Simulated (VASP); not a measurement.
# Band-edge properties of CdCl2 (P-4m2), part 8 of 10

Aim: the gap of CdCl2, the masses at its band edges and their response to strain. The start is a computed cell from the Materials Project.

VASP 6.6.1, plane waves and PAW; the level of theory is named at each step.

So far. Step 12 (Bands of the strained cell, strain hydrostatic 0.5 %): The run ends at a pressure of -0.66 GPa, with forces up to 5.1e-4 eV/Å. Step 14 (Bands of the strained cell, strain along x -0.5 %): The run ends at a pressure of -0.46 GPa, with forces up to 2.7e-4 eV/Å.

### 16. Bands of the strained cell, strain along x 0.5 %

Level of this step: PBEsol; plane waves and PAW (Cd, Cl) (VASP).

INCAR reads:

```
SYSTEM = CdCl2
PREC = Accurate
ENCUT = 400
EDIFF = 1E-06
NELM = 100
ISMEAR = 0
SIGMA = 0.02
LREAL = .FALSE.
ALGO = Normal
GGA = PS
NBANDS = 26
LORBIT = 11
LWAVE = .FALSE.
LCHARG = .FALSE.
KPAR = 4
ISIF = 2
```

POSCAR reads:

```
CdCl2
1.0
    4.0974613800      0.0000000000      0.0000000000
    0.0000000000      4.0770760000      0.0000000000
    0.0000000000      0.0000000000      5.3465560000
Cd Cl
1 2
Direct
    0.5000000000      0.5000000000      0.4992112845
    0.0000000000      0.5000000000      0.2368515554
    0.5000000000      0.0000000000      0.7639371600
```

KPOINTS reads:

```
Automatic mesh
0
Gamma
8 8 6
0 0 0
```

KPOINTS_OPT reads:

```
Line mode
16
Line-mode
Reciprocal
  0.00000000   0.00000000   0.00000000 GAMMA
  0.00000000  -0.50000000   0.00000000 X

  0.00000000  -0.50000000   0.00000000 X
 -0.50000000  -0.50000000   0.00000000 S

 -0.50000000  -0.50000000   0.00000000 S
 -0.50000000   0.00000000   0.00000000 Y

 -0.50000000   0.00000000   0.00000000 Y
  0.00000000   0.00000000   0.00000000 GAMMA

  0.00000000   0.00000000   0.00000000 GAMMA
  0.00000000   0.00000000  -0.50000000 Z

  0.00000000   0.00000000  -0.50000000 Z
  0.00000000  -0.50000000  -0.50000000 U

  0.00000000  -0.50000000  -0.50000000 U
 -0.50000000  -0.50000000  -0.50000000 R

 -0.50000000  -0.50000000  -0.50000000 R
 -0.50000000   0.00000000  -0.50000000 T

 -0.50000000   0.00000000  -0.50000000 T
  0.00000000   0.00000000  -0.50000000 Z

 -0.50000000   0.00000000   0.00000000 Y
 -0.50000000   0.00000000  -0.50000000 T

  0.00000000  -0.50000000  -0.50000000 U
  0.00000000  -0.50000000   0.00000000 X

 -0.50000000  -0.50000000   0.00000000 S
 -0.50000000  -0.50000000  -0.50000000 R
```

The projector-augmented-wave data sets are Cd and Cl (PBE family, release 64).

On the command line:

```console
$ mpirun -np 4 vasp_std
```

The program printed:

```text
[... set-up lines as in an earlier step ...]
 entering main loop
       N       E                     dE             d eps       ncg     rms          rms(c)
DAV:   1     0.152777484340E+03    0.15278E+03   -0.10372E+04  5248   0.717E+02
DAV:   2     0.365218713313E+00   -0.15241E+03   -0.14606E+03  6274   0.208E+02
DAV:   3    -0.875870345732E+01   -0.91239E+01   -0.90836E+01  6454   0.519E+01
DAV:   4    -0.884304960234E+01   -0.84346E-01   -0.84324E-01  6372   0.517E+00
[...]
DAV:  12    -0.815970826673E+01   -0.37484E-04   -0.35975E-05  5616   0.309E-02    0.632E-03
DAV:  13    -0.815971180531E+01   -0.35386E-05   -0.44016E-06  6346   0.148E-02    0.698E-03
DAV:  14    -0.815971270130E+01   -0.89600E-06   -0.96836E-07  4814   0.548E-03
   1 F= -.81597127E+01 E0= -.81597127E+01  d E =-.986545E-33
 Start KPOINTS_OPT (optional k-point list driver)
k-point batch [1-100\192]
       N       E                     dE             ncg
DAV:   1    -0.833765956609E+03   -0.45515E+05     5240
DAV:   2    -0.160842411754E+05   -0.15250E+05     6250
DAV:   3    -0.169905906883E+05   -0.90635E+03     6478
DAV:   4    -0.169991114554E+05   -0.85208E+01     6330
DAV:   5    -0.169992427213E+05   -0.13127E+00     6522
DAV:   6    -0.169992453583E+05   -0.26370E-02     6394
DAV:   7    -0.169992454171E+05   -0.58787E-04     6486
DAV:   8    -0.169992454183E+05   -0.11853E-05     4622
DAV:   9    -0.169992454185E+05   -0.17529E-06     4070
k-point batch [101-192\192]
       N       E                     dE             ncg
DAV:   1     0.390869309421E+04   -0.62779E+05     4840
DAV:   2    -0.990220619214E+04   -0.13811E+05     5814
DAV:   3    -0.106998400925E+05   -0.79763E+03     5866
DAV:   4    -0.107072406220E+05   -0.74005E+01     6132
DAV:   5    -0.107073561417E+05   -0.11552E+00     6068
DAV:   6    -0.107073584877E+05   -0.23461E-02     6082
DAV:   7    -0.107073585402E+05   -0.52427E-04     6006
DAV:   8    -0.107073585412E+05   -0.10654E-05     4952
DAV:   9    -0.107073585414E+05   -0.14309E-06     4348
```

The job ended after 40 s (4 MPI ranks of Intel Xeon Platinum 8488C (Sapphire Rapids), shared host; peak memory 1.3 GiB).

Parts of OUTCAR (step 16):

```text
  Total       -0.4639918     -0.3772852     -0.1294179      0.0000000      0.0000000      0.0000000
  in kB       -8.3230614     -6.7677232     -2.3214921      0.0000000      0.0000000      0.0000000
  external PRESSURE =      -5.8040922 kB  Pullay stress =       0.0000000 kB

 POSITION                                       TOTAL-FORCE (eV/Angst)
 -----------------------------------------------------------------------------------
      2.04873      2.03854      2.66906         0.000000      0.000000      0.000640
      0.00000      2.03854      1.26634         0.000000      0.000000     -0.000263
      2.04873      0.00000      4.08443         0.000000      0.000000     -0.000376
 -----------------------------------------------------------------------------------
    total drift:                                0.000000      0.000000      0.000288

  FREE ENERGIE OF THE ION-ELECTRON SYSTEM (eV)
  ---------------------------------------------------
  free  energy   TOTEN  =        -8.1597127013 eV

  energy  without entropy=       -8.1597127013  energy(sigma->0) =       -8.15971270

[... 2 parts as in an earlier step ...]

[... 1 further part left out ...]
[key lines of the parts left out:]
E-fermi :  -1.3822
```

The run ends at a pressure of -0.58 GPa, with forces up to 6.4e-4 eV/Å.

### 17. Strained cell, atoms relaxed

Changes to INCAR since step 16:

```diff
@@ -10,3 +10,3 @@
 GGA = PS
-NBANDS = 26
+NBANDS = 19
 LORBIT = 11
@@ -15,2 +15,5 @@
 KPAR = 4
+IBRION = 2
+NSW = 30
 ISIF = 2
+EDIFFG = -0.003
```

POSCAR reads:

```
CdCl2
1.0
    4.0770760000      0.0000000000      0.0000000000
    0.0000000000      4.0566906200      0.0000000000
    0.0000000000      0.0000000000      5.3465560000
Cd Cl
1 2
Direct
    0.5000000000      0.5000000000      0.5000000000
    0.0000000000      0.5000000000      0.2354569280
    0.5000000000      0.0000000000      0.7645430720
```

KPOINTS is that of step 16.

On the command line:

```console
$ mpirun -np 4 vasp_std
```

The program printed:

```text
[... set-up lines as in an earlier step ...]
 entering main loop
       N       E                     dE             d eps       ncg     rms          rms(c)
DAV:   1     0.158458176368E+03    0.15846E+03   -0.10860E+04  3808   0.983E+02
DAV:   2     0.113478569665E+01   -0.15732E+03   -0.15327E+03  4658   0.262E+02
DAV:   3    -0.873068694147E+01   -0.98655E+01   -0.98344E+01  4435   0.677E+01
DAV:   4    -0.883816632584E+01   -0.10748E+00   -0.10745E+00  4680   0.754E+00
[...]
DAV:  12    -0.816159031365E+01   -0.59222E-04   -0.65022E-05  4123   0.635E-02    0.558E-03
DAV:  13    -0.816159220321E+01   -0.18896E-05   -0.37959E-06  5012   0.204E-02    0.666E-03
DAV:  14    -0.816159314093E+01   -0.93772E-06   -0.11562E-06  3400   0.690E-03
   1 F= -.81615931E+01 E0= -.81615931E+01  d E =-.816159E+01
[...]
2 F= -.81617940E+01 E0= -.81617940E+01  d E =-.200866E-03
[...]
3 F= -.81618779E+01 E0= -.81618779E+01  d E =-.284715E-03
[...]
4 F= -.81618986E+01 E0= -.81618986E+01  d E =-.207080E-04
[...]
5 F= -.81619094E+01 E0= -.81619094E+01  d E =-.315467E-04
[...]
reached required accuracy - stopping structural energy minimisation
```

Wall time 33 s (4 MPI ranks); peak memory 0.96 GiB; 2 min of CPU time.

From OUTCAR (step 17):

```text
  Total       -0.3725609     -0.2844385     -0.1025203      0.0000000      0.0000000      0.0000000
  in kB       -6.7501438     -5.1535214     -1.8574872      0.0000000      0.0000000      0.0000000
  external PRESSURE =      -4.5870508 kB  Pullay stress =       0.0000000 kB

 POSITION                                       TOTAL-FORCE (eV/Angst)
 -----------------------------------------------------------------------------------
      2.03854      2.02835      2.66909         0.000000      0.000000      0.000372
      0.00000      2.02835      1.25562         0.000000      0.000000     -0.000216
      2.03854      0.00000      4.09512         0.000000      0.000000     -0.000156
 -----------------------------------------------------------------------------------
    total drift:                                0.000000      0.000000      0.000349

  FREE ENERGIE OF THE ION-ELECTRON SYSTEM (eV)
  ---------------------------------------------------
  free  energy   TOTEN  =        -8.1619094029 eV

  energy  without entropy=       -8.1619094029  energy(sigma->0) =       -8.16190940

[... 2 parts as in an earlier step ...]

[... 2 further parts left out ...]
[key lines of the parts left out:]
E-fermi :  -1.3129
```

### 18. Bands of the strained cell

Changes to INCAR since step 17:

```diff
@@ -10,3 +10,3 @@
 GGA = PS
-NBANDS = 19
+NBANDS = 26
 LORBIT = 11
@@ -15,5 +15,2 @@
 KPAR = 4
-IBRION = 2
-NSW = 30
 ISIF = 2
-EDIFFG = -0.003
```

POSCAR reads:

```
CdCl2
1.0
    4.0770760000      0.0000000000      0.0000000000
    0.0000000000      4.0566906200      0.0000000000
    0.0000000000      0.0000000000      5.3465560000
Cd Cl
1 2
Direct
    0.5000000000      0.5000000000      0.4992175662
    0.0000000000      0.5000000000      0.2348467005
    0.5000000000      0.0000000000      0.7659357333
```

KPOINTS is that of step 17.

KPOINTS_OPT is that of step 16.

On the command line:

```console
$ mpirun -np 4 vasp_std
```

The program printed:

```text
[... set-up lines as in an earlier step ...]
 entering main loop
       N       E                     dE             d eps       ncg     rms          rms(c)
DAV:   1     0.154445073543E+03    0.15445E+03   -0.10355E+04  5216   0.718E+02
DAV:   2     0.444326385061E+00   -0.15400E+03   -0.14764E+03  6184   0.209E+02
DAV:   3    -0.875510730239E+01   -0.91994E+01   -0.91581E+01  6432   0.523E+01
DAV:   4    -0.884113873752E+01   -0.86031E-01   -0.86009E-01  6460   0.520E+00
[...]
DAV:  12    -0.816190474726E+01   -0.35044E-04   -0.34232E-05  5640   0.301E-02    0.645E-03
DAV:  13    -0.816190817255E+01   -0.34253E-05   -0.43254E-06  6350   0.147E-02    0.691E-03
DAV:  14    -0.816190900464E+01   -0.83209E-06   -0.89019E-07  4882   0.518E-03
   1 F= -.81619090E+01 E0= -.81619090E+01  d E =-.318081E-31
 Start KPOINTS_OPT (optional k-point list driver)
k-point batch [1-100\192]
       N       E                     dE             ncg
DAV:   1    -0.513901533643E+03   -0.43832E+05     5232
DAV:   2    -0.159259371861E+05   -0.15412E+05     6322
DAV:   3    -0.168413053282E+05   -0.91537E+03     6450
DAV:   4    -0.168498183266E+05   -0.85130E+01     6318
DAV:   5    -0.168499482983E+05   -0.12997E+00     6576
DAV:   6    -0.168499509004E+05   -0.26021E-02     6324
DAV:   7    -0.168499509584E+05   -0.57986E-04     6520
DAV:   8    -0.168499509596E+05   -0.11592E-05     4730
DAV:   9    -0.168499509597E+05   -0.16993E-06     4102
k-point batch [101-192\192]
       N       E                     dE             ncg
DAV:   1     0.440571906500E+04   -0.61260E+05     4792
DAV:   2    -0.961760001807E+04   -0.14023E+05     5798
DAV:   3    -0.104282730530E+05   -0.81067E+03     5884
DAV:   4    -0.104358125112E+05   -0.75395E+01     6150
DAV:   5    -0.104359281580E+05   -0.11565E+00     6074
DAV:   6    -0.104359304776E+05   -0.23196E-02     6166
DAV:   7    -0.104359305290E+05   -0.51385E-04     6090
DAV:   8    -0.104359305300E+05   -0.10197E-05     4828
DAV:   9    -0.104359305301E+05   -0.14003E-06     4342
```

Run time: 39 s. Hardware: 4 MPI ranks; peak memory 1.3 GiB.

From OUTCAR (step 18):

```text
  Total       -0.3723439     -0.2855166     -0.0992525      0.0000000      0.0000000      0.0000000
  in kB       -6.7462127     -5.1730560     -1.7982795      0.0000000      0.0000000      0.0000000
  external PRESSURE =      -4.5725161 kB  Pullay stress =       0.0000000 kB

 POSITION                                       TOTAL-FORCE (eV/Angst)
 -----------------------------------------------------------------------------------
      2.03854      2.02835      2.66909         0.000000      0.000000      0.000234
      0.00000      2.02835      1.25562         0.000000      0.000000     -0.000281
      2.03854      0.00000      4.09512         0.000000      0.000000      0.000047
 -----------------------------------------------------------------------------------
    total drift:                                0.000000      0.000000      0.000041

  FREE ENERGIE OF THE ION-ELECTRON SYSTEM (eV)
  ---------------------------------------------------
  free  energy   TOTEN  =        -8.1619090046 eV

  energy  without entropy=       -8.1619090046  energy(sigma->0) =       -8.16190900

[... 2 parts as in an earlier step ...]

[... 1 further part left out ...]
[key lines of the parts left out:]
E-fermi :  -1.3117
```

Electronic bands along the path, in eV, zero at the valence-band top; v1 is the highest filled band, c1 the lowest empty one:

```tsv
point	v4	v3	v2	v1	c1	c2	c3	c4
Γ	-1.32	-0.07	-0.01	0.00	2.98	5.93	8.20	9.58
0.53 of the way	-1.13	-0.72	-0.44	-0.11	4.11	6.95	7.94	9.67
X	-1.03	-1.00	-0.89	-0.24	4.98	7.40	7.95	9.64
0.53 of the way	-1.38	-1.09	-1.07	-0.44	5.50	6.74	7.17	9.38
S	-1.28	-1.21	-1.21	-0.47	5.70	6.22	6.26	9.40
0.53 of the way	-1.38	-1.07	-1.06	-0.41	5.44	6.90	7.39	9.15
Y	-1.03	-1.02	-0.87	-0.23	5.00	7.43	7.95	9.65
0.47 of the way	-1.10	-0.72	-0.45	-0.10	4.12	6.94	7.94	9.70
Γ	-1.32	-0.07	-0.01	0.00	2.98	5.93	8.20	9.58
0.53 of the way	-1.19	-0.48	-0.16	-0.15	3.70	5.99	8.54	9.67
Z	-1.04	-0.79	-0.32	-0.31	4.40	5.84	9.18	9.68
0.53 of the way	-0.94	-0.49	-0.31	-0.28	4.45	7.00	8.17	9.21
U	-0.84	-0.40	-0.29	-0.24	4.27	7.38	8.55	8.81
0.47 of the way	-1.69	-0.74	-0.63	-0.40	5.29	7.72	8.00	9.32
R	-1.43	-1.42	-1.10	-0.73	6.20	7.55	7.59	10.06
0.47 of the way	-1.83	-0.84	-0.70	-0.45	5.51	7.77	7.87	9.45
T	-0.81	-0.41	-0.28	-0.23	4.31	7.38	8.50	8.83
0.47 of the way	-0.91	-0.50	-0.31	-0.27	4.47	6.96	8.17	9.23
Z	-1.04	-0.79	-0.32	-0.31	4.40	5.84	9.18	9.68
jump to Y	-1.03	-1.02	-0.87	-0.23	5.00	7.43	7.95	9.65
0.47 of the way	-0.85	-0.73	-0.59	-0.23	4.67	7.44	8.18	9.22
T	-0.81	-0.41	-0.28	-0.23	4.31	7.38	8.50	8.83
jump to U	-0.84	-0.40	-0.29	-0.24	4.27	7.38	8.55	8.81
0.53 of the way	-0.87	-0.72	-0.60	-0.24	4.65	7.43	8.20	9.20
X	-1.03	-1.00	-0.89	-0.24	4.98	7.40	7.95	9.64
jump to S	-1.28	-1.21	-1.21	-0.47	5.70	6.22	6.26	9.40
```

Of the projections kept (Cd, Cl), the largest for each band there; the rest of the weight can lie on other orbitals:

```tsv
point	v4	v3	v2	v1	c1	c2	c3	c4
Γ	Cl 0.86	Cl 0.89	Cl 0.91	Cl 0.91	Cd 0.54	Cd 0.87	Cd 0.88	Cd 0.80
X	Cl 0.93	Cl 0.83	Cl 0.80	Cl 0.97	Cd 0.54	Cl 0.68	Cd 0.65	Cd 0.83
S	Cl 0.90	Cl 0.91	Cl 0.92	Cl 1.00	Cd 0.65	Cd 0.69	Cd 0.69	Cd 0.70
Y	Cl 0.93	Cl 0.83	Cl 0.81	Cl 0.97	Cd 0.54	Cl 0.68	Cd 0.66	Cd 0.83
Γ	Cl 0.86	Cl 0.89	Cl 0.91	Cl 0.91	Cd 0.54	Cd 0.87	Cd 0.88	Cd 0.80
Z	Cl 0.84	Cl 0.85	Cl 0.92	Cl 0.92	Cl 0.55	Cd 0.64	Cd 0.85	Cd 0.51
```

For the least gap on mesh and path, step 8 gave 2.99 eV; this run, with strain along y -0.5 %, gives 2.98 eV.

### 19. Strained cell, atoms relaxed

Changes to INCAR since step 18:

```diff
@@ -10,3 +10,3 @@
 GGA = PS
-NBANDS = 26
+NBANDS = 19
 LORBIT = 11
@@ -15,2 +15,5 @@
 KPAR = 4
+IBRION = 2
+NSW = 30
 ISIF = 2
+EDIFFG = -0.003
```

POSCAR reads:

```
CdCl2
1.0
    4.0770760000      0.0000000000      0.0000000000
    0.0000000000      4.0974613800      0.0000000000
    0.0000000000      0.0000000000      5.3465560000
Cd Cl
1 2
Direct
    0.5000000000      0.5000000000      0.5000000000
    0.0000000000      0.5000000000      0.2354569280
    0.5000000000      0.0000000000      0.7645430720
```

KPOINTS is that of step 18.

On the command line:

```console
$ mpirun -np 4 vasp_std
```

The program printed:

```text
[... set-up lines as in an earlier step ...]
 entering main loop
       N       E                     dE             d eps       ncg     rms          rms(c)
DAV:   1     0.158374945209E+03    0.15837E+03   -0.10807E+04  3840   0.980E+02
DAV:   2     0.108745842067E+01   -0.15729E+03   -0.15303E+03  4652   0.262E+02
DAV:   3    -0.873839019412E+01   -0.98258E+01   -0.97958E+01  4441   0.675E+01
DAV:   4    -0.884461461563E+01   -0.10622E+00   -0.10619E+00  4645   0.743E+00
[...]
DAV:  12    -0.815940777751E+01   -0.61486E-04   -0.66850E-05  4087   0.633E-02    0.564E-03
DAV:  13    -0.815940949175E+01   -0.17142E-05   -0.32123E-06  4907   0.182E-02    0.632E-03
DAV:  14    -0.815941048060E+01   -0.98885E-06   -0.12234E-06  3394   0.705E-03
   1 F= -.81594105E+01 E0= -.81594105E+01  d E =-.815941E+01
[...]
2 F= -.81595946E+01 E0= -.81595946E+01  d E =-.184103E-03
[...]
3 F= -.81596811E+01 E0= -.81596811E+01  d E =-.270636E-03
[...]
4 F= -.81597018E+01 E0= -.81597018E+01  d E =-.207263E-04
[...]
5 F= -.81597129E+01 E0= -.81597129E+01  d E =-.318041E-04
[...]
reached required accuracy - stopping structural energy minimisation
```

The job ended after 35 s (4 MPI ranks; peak memory 0.98 GiB).

Parts of OUTCAR (step 19):

```text
  Total       -0.3759754     -0.4639008     -0.1255949      0.0000000      0.0000000      0.0000000
  in kB       -6.7442281     -8.3214284     -2.2529142      0.0000000      0.0000000      0.0000000
  external PRESSURE =      -5.7728569 kB  Pullay stress =       0.0000000 kB

 POSITION                                       TOTAL-FORCE (eV/Angst)
 -----------------------------------------------------------------------------------
      2.03854      2.04873      2.67750         0.000000      0.000000     -0.000759
      0.00000      2.04873      1.26212         0.000000      0.000000      0.000273
      2.03854      0.00000      4.08022         0.000000      0.000000      0.000486
 -----------------------------------------------------------------------------------
    total drift:                                0.000000      0.000000     -0.000559

  FREE ENERGIE OF THE ION-ELECTRON SYSTEM (eV)
  ---------------------------------------------------
  free  energy   TOTEN  =        -8.1597129210 eV

  energy  without entropy=       -8.1597129210  energy(sigma->0) =       -8.15971292

[... 2 parts as in an earlier step ...]

[... 2 further parts left out ...]
[key lines of the parts left out:]
E-fermi :  -1.3909
```

[end of part 8 of 10]

[Lines on the potential files, build, host, timing and source positions are cut from VASP's logs without a mark.]

[Logs are printed without paths, hosts, clocks, repeated set-up lines and the standing remarks that a program may print on its own settings, such as how far it seeks lower states.]

[Hosts, paths, dates, database ids (printed as entryN), source tags and the programs' standing remarks are cut or masked in the printed files.]

[In band tables of VASP the shares of atoms and orbitals are scaled to a sum of 1 inside the atoms' spheres.]

[Gaps and slopes under strain along one axis are those of the sampled path and mesh points; where strain splits equal valleys, another of them can be the edge.]
